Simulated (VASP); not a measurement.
# TiOs (Pm-3m) in VASP: single point with r2SCAN

Aim: the single point of TiOs with r2SCAN.

Everything below comes from runs of VASP 6.6.1. Logs are shortened: lines on timing, memory, paths and dates and some standing lists are left out, and cuts for length are marked.

**1. The structure**

The structure is cubic, space group Pm-3m (No. 221). The conventional cell has a = 3.125 Å, b = 3.125 Å, c = 3.125 Å, α = 90.00°, β = 90.00°, γ = 90.00°. Around Os (site symmetry m-3m) lie 8 Ti at 2.71 Å. Around Ti (site symmetry m-3m) lie 8 Os at 2.71 Å.

**2. Single point, r2SCAN**

Input file POSCAR:

```
TiOs
1.0
    3.1251070000      0.0000000000      0.0000000000
    0.0000000000      3.1251070000      0.0000000000
    0.0000000000      0.0000000000      3.1251070000
Os Ti
1 1
Direct
    0.0000000000      0.0000000000      0.0000000000
    0.5000000000      0.5000000000      0.5000000000
```

Input file INCAR.step1:

```
  ALGO = Normal
  EDIFF = 1E-4
  ENCUT = 520
  GGA = PE
  ISMEAR = -1
  LASPH = True
  LCHARG = False
  LREAL = False
  LWAVE = True
  NBANDS = 17
  NELM = 60
  PREC = Accurate
  SIGMA = 0.1
```

Input file INCAR.step2:

```
  ALGO = Normal
  EDIFF = 1E-6
  ENCUT = 520
  ISIF = 2
  ISMEAR = -1
  ISTART = 1
  LASPH = True
  LCHARG = False
  LMIXTAU = True
  LREAL = False
  LWAVE = False
  METAGGA = R2SCAN
  NBANDS = 17
  NELM = 60
  PREC = Accurate
  SIGMA = 0.1
```

Input file KPOINTS:

```
k-points
0
Gamma
  11 11 11
```

Potentials or basis: VASP PAW PBE potentials, release 64 (Os, Ti_sv).

The run is started by

```sh
$ cat potpaw_PBE.64/Os/POTCAR potpaw_PBE.64/Ti_sv/POTCAR > POTCAR
$ cp INCAR.step1 INCAR
$ mpirun -np 1 vasp_std > vasp.out
$ cp INCAR.step2 INCAR
$ mpirun -np 1 vasp_std > vasp.out
```

OUTCAR:

```text
EDIFF = 1E-6
   ENCUT = 520
   ISIF = 2
   ISMEAR = -1
   ISTART = 1
   LASPH = True
   LREAL = False
   METAGGA = R2SCAN
   NELM = 60
   PREC = Accurate

 ion  position               nearest neighbor table
   1  0.000  0.000  0.000-   2 2.71   2 2.71   2 2.71   2 2.71   2 2.71   2 2.71   2 2.71   2 2.71

   2  0.500  0.500  0.500-   1 2.71   1 2.71   1 2.71   1 2.71   1 2.71   1 2.71   1 2.71   1 2.71

  LATTYP: Found a simple cubic cell.
 ALAT       =     3.1251070000

  Lattice vectors:

 A1 = (   3.1251070000,   0.0000000000,   0.0000000000)
 A2 = (   0.0000000000,   3.1251070000,   0.0000000000)
 A3 = (   0.0000000000,   0.0000000000,   3.1251070000)

Analysis of symmetry for initial positions (statically):
=====================================================================
 Subroutine PRICEL returns:
 Original cell was already a primitive cell.

 Routine SETGRP: Setting up the symmetry group for a
 simple cubic supercell.

 Subroutine GETGRP returns: Found 48 space group operations
 (whereof 48 operations were pure point group operations)
 out of a pool of 48 trial point group operations.

The static configuration has the point symmetry O_h .

Analysis of symmetry for dynamics (positions and initial velocities):
=====================================================================
 Subroutine PRICEL returns:
 Original cell was already a primitive cell.

 Routine SETGRP: Setting up the symmetry group for a
 simple cubic supercell.

 Subroutine GETGRP returns: Found 48 space group operations
 (whereof 48 operations were pure point group operations)
 out of a pool of 48 trial point group operations.

The dynamic configuration has the point symmetry O_h .

 Subroutine INISYM returns: Found 48 space group operations
 (whereof 48 operations are pure point group operations),
 and found     1 'primitive' translations

----------------------------------------------------------------------------------------

                                     Primitive cell

  volume of cell :      30.5207

  direct lattice vectors                    reciprocal lattice vectors
     3.125107000  0.000000000  0.000000000     0.319989044  0.000000000  0.000000000
     0.000000000  3.125107000  0.000000000     0.000000000  0.319989044  0.000000000
     0.000000000  0.000000000  3.125107000     0.000000000  0.000000000  0.319989044

  length of vectors
     3.125107000  3.125107000  3.125107000     0.319989044  0.319989044  0.319989044

  position of ions in fractional coordinates (direct lattice)
     0.000000000  0.000000000  0.000000000
     0.500000000  0.500000000  0.500000000

  ion indices of the primitive-cell ions
   primitive index   ion index
                 1           1
                 2           2

----------------------------------------------------------------------------------------

 KPOINTS: k-points

Automatic generation of k-mesh.
 Grid dimensions read from file:
 generate k-points for:   11   11   11

 Generating k-lattice:

  Cartesian coordinates                     Fractional coordinates (reciprocal lattice)
     0.029089913  0.000000000  0.000000000     0.090909091  0.000000000  0.000000000
     0.000000000  0.029089913  0.000000000     0.000000000  0.090909091  0.000000000
     0.000000000  0.000000000  0.029089913     0.000000000  0.000000000  0.090909091

  Length of vectors
     0.029089913  0.029089913  0.029089913

  Shift w.r.t. Gamma in fractional coordinates (k-lattice)
     0.000000000  0.000000000  0.000000000

 Subroutine IBZKPT returns following result:
 ===========================================

 Found     56 irreducible k-points:

 Following reciprocal coordinates:
            Coordinates               Weight
  0.000000  0.000000  0.000000      1.000000
  0.090909  0.000000  0.000000      6.000000
  0.181818  0.000000  0.000000      6.000000
  0.272727  0.000000  0.000000      6.000000
  0.363636  0.000000  0.000000      6.000000
  0.454545  0.000000  0.000000      6.000000
[... 16 lines left out ...]
  0.181818  0.090909  0.090909     24.000000
  0.272727  0.090909  0.090909     24.000000
 [... further k-points ...]
   k-points           NKPTS =     56   k-points in BZ     NKDIM =     56   number of bands    NBANDS=     17
   number of dos      NEDOS =    301   number of ions     NIONS =      2
   total plane-waves  NPLWV =  13824
   dimension x,y,z NGX =    24 NGY =   24 NGZ =   24
   dimension x,y,z NGXF=    48 NGYF=   48 NGZF=   48
   ions per type =               1   1
   NGX,Y,Z   is equivalent  to a cutoff of  12.77, 12.77, 12.77 a.u.
   NGXF,Y,Z  is equivalent  to a cutoff of  25.53, 25.53, 25.53 a.u.
 SYSTEM =  unknown system
   PREC   = accura    normal or accurate (medium, high low for compatibility)
   ISTART =      1    job   : 0-new  1-cont  2-samecut
   ICHARG =      0    charge: 1-file 2-atom 10-const
   ISPIN  =      1    spin polarized calculation?
   LNONCOLLINEAR =      F non collinear calculations
   LSORBIT =      F    spin-orbit coupling
   LASPH  =      T    aspherical Exc in radial PAW
   ENCUT  =  520.0 eV  38.22 Ry    6.18 a.u.   5.81  5.81  5.81*2*pi/ulx,y,z
   NELM   =     60;   NELMIN=  2; NELMDL=  0     # of ELM steps
   EDIFF  = 0.1E-05   stopping-criterion for ELM
   LREAL  =      F    real-space projection
   EDIFFG = 0.1E-04   stopping-criterion for IOM
   NSW    =      0    number of steps for IOM
   IBRION =     -1    ionic relax: 0-MD 1-quasi-New 2-CG
   NFREE  =      0    steps in history (QN), initial steepest desc. (CG)
   ISIF   =      2    stress and relaxation
   ISYM   =      2    0-nonsym 1-usesym 2-fastsym
   POTIM  = 0.5000    time-step for ionic-motion
   TEBEG  =    0.0;   TEEND  =   0.0 temperature during run
   PSTRESS=    0.0 pullay stress
   NELECT =      20.0000    total number of electrons
   NUPDOWN=      -1.0000    fix difference up-down
   EMIN   =  10.00;   EMAX   =-10.00  energy-range for DOS
   EFERMI =   0.00;   METHOD = LEGACY
   ISMEAR =    -1;   SIGMA  =   0.10  broadening in eV -4-tet -1-fermi 0-gaus
   EFERMI_NEDOS =   21; number of points for ismear=-14 and -15
   IALGO  =     38    algorithm
   IMIX   =      4    mixing-type and parameters
     AMIX     =   0.40;   BMIX     =  1.00
     AMIX_MAG =   1.60;   BMIX_MAG =  1.00
  volume/ion in A,a.u.               =      15.26       102.98
  Fermi-wavevector in a.u.,A,eV,Ry     =   1.421957  2.687110 27.510477  2.021963
  Thomas-Fermi vector in A             =   2.542712
   LORBIT       =      0    0 simple, 1 ext, 2 COOP (PROOUT), +10 PAW based schemes
   METAGGA = R2SCAN    functional components
   LHFCALC =     F    Hartree Fock is set to
   AEXX    =    0.0000 exact exchange contribution
   IVDW    =     0    specifies the selected vdW correction
   LEPSILON=     F    determine dielectric tensor
   LRPA    =     F    only Hartree local field effects (RPA)
 non-spin polarized calculation
  energy-cutoff  :      520.00
  volume of cell :       30.52
 maximum number of plane-waves:       840
 NGX is ok and might be reduce to    24
   NGX = 11   NGY = 11   NGZ = 11

 number of electron      19.9999996 magnetization

 Free energy of the ion-electron system (eV)
  ---------------------------------------------------
  ext. energy  EPLUGINS =         0.00000000
  ---------------------------------------------------
  free energy    TOTEN  =       -67.58768039 eV

  energy without entropy =      -67.57431135  energy(sigma->0) =      -67.58099587

 E-fermi :   8.8051     XC(G=0): -13.9784

 val. band max:        8.7279216374   @ k =   0.3636   0.0000   0.0000
 cond. band min:       8.8225038603   @ k =   0.4545   0.4545   0.0909
 fundamental gap:      0.0945822229
 Fermi energy:         8.8051380423

 k-point     1 :       0.0000    0.0000    0.0000
  band No.  band energies     occupation
      1     -50.7259      2.00000
      2     -25.8192      2.00000
      3     -25.8192      2.00000
      4     -25.8192      2.00000
      5       0.0179      2.00000
      6       3.6660      2.00000
[... 9 lines left out ...]
     16      17.7855      0.00000
     17      17.7855      0.00000

 k-point     2 :       0.0909    0.0000    0.0000
  band No.  band energies     occupation
      1     -50.7242      2.00000
      2     -25.8365      2.00000
      3     -25.8187      2.00000
      4     -25.8187      2.00000
      5       0.1971      2.00000
      6       3.7525      2.00000
[... 9 lines left out ...]
     16      17.1255      0.00000
     17      18.3618      0.00000

 k-point     3 :       0.1818    0.0000    0.0000
  band No.  band energies     occupation
      1     -50.7196      2.00000
      2     -25.8824      2.00000
      3     -25.8174      2.00000
      4     -25.8174      2.00000
      5       0.7109      2.00000
      6       4.0047      2.00000
[... 9 lines left out ...]
     16      15.6496      0.00000
     17      19.7566      0.00000

 k-point     4 :       0.2727    0.0000    0.0000
  band No.  band energies     occupation
      1     -50.7135      2.00000
      2     -25.9421      2.00000
      3     -25.8156      2.00000
      4     -25.8156      2.00000
      5       1.4808      2.00000
      6       4.3961      2.00000
[... 9 lines left out ...]
     16      14.0651      0.00000
     17      21.5329      0.00000
[... 343 lines left out ...]
      1     -50.7209      2.00000
      2     -25.8400      2.00000
      3     -25.8323      2.00000
      4     -25.8323      2.00000
      5       0.5457      2.00000
      6       3.9832      2.00000
[... 9 lines left out ...]
     16      18.0464      0.00000
     17      18.0464      0.00000

 k-point    23 :       0.1818    0.0909    0.0909
  band No.  band energies     occupation
      1     -50.7165      2.00000
      2     -25.8803      2.00000
      3     -25.8334      2.00000
      4     -25.8310      2.00000
      5       1.0390      2.00000
      6       4.2122      2.00000
[... 9 lines left out ...]
     16      16.5432      0.00000
     17      19.1983      0.00000

 k-point    24 :       0.2727    0.0909    0.0909
  band No.  band energies     occupation
      1     -50.7107      2.00000
      2     -25.9378      2.00000
      3     -25.8296      2.00000
      4     -25.8293      2.00000
      5       1.7708      2.00000
      6       4.5645      2.00000
[... 9 lines left out ...]
     16      14.8333      0.00000
     17      20.4879      0.00000

 [... further k-points ...]
[... 5 lines left out ...]
  --------------------------------------------------------------------------------------
  -------------------------------------------------------------------------------------
  Total       -1.8490087     -1.8490087     -1.8490087     -0.0000000     -0.0000000     -0.0000000
  in kB      -97.0632553    -97.0632553    -97.0632553     -0.0000000     -0.0000000     -0.0000000
  external PRESSURE =     -97.0632553 kB  Pullay stress =       0.0000000 kB

 VOLUME and BASIS-vectors are now :
 -----------------------------------------------------------------------------
  energy-cutoff  :      520.00
  volume of cell :       30.52
      direct lattice vectors                 reciprocal lattice vectors
     3.125107000  0.000000000  0.000000000     0.319989044  0.000000000  0.000000000
     0.000000000  3.125107000  0.000000000     0.000000000  0.319989044  0.000000000
     0.000000000  0.000000000  3.125107000     0.000000000  0.000000000  0.319989044

 POSITION                                       TOTAL-FORCE (eV/Angst)
 -----------------------------------------------------------------------------------
      0.00000      0.00000      0.00000         0.000000      0.000000      0.000000
      1.56255      1.56255      1.56255         0.000000      0.000000      0.000000
 -----------------------------------------------------------------------------------
    total drift:                                0.000000      0.000000     -0.000000

  FREE ENERGIE OF THE ION-ELECTRON SYSTEM (eV)
  ---------------------------------------------------
  free  energy   TOTEN  =       -67.5876803929 eV

  energy  without entropy=      -67.5743113546  energy(sigma->0) =      -67.58099587
```

Run time: 2.7 min. Hardware: 1 thread of AMD EPYC 7R43 (Zen 3), shared host; peak memory 0.13 GiB.

Results:

| Quantity | Value |
| --- | --- |
| Free energy | -67.5877 eV |
| Pressure | -9.7 GPa |
| Band gap on the k mesh | none (metal or under the smearing width) |

Caveat: the PAW data sets were made with another functional, which shifts forces and pressure a little. Spin-orbit coupling is left out, which matters for the levels of Os.
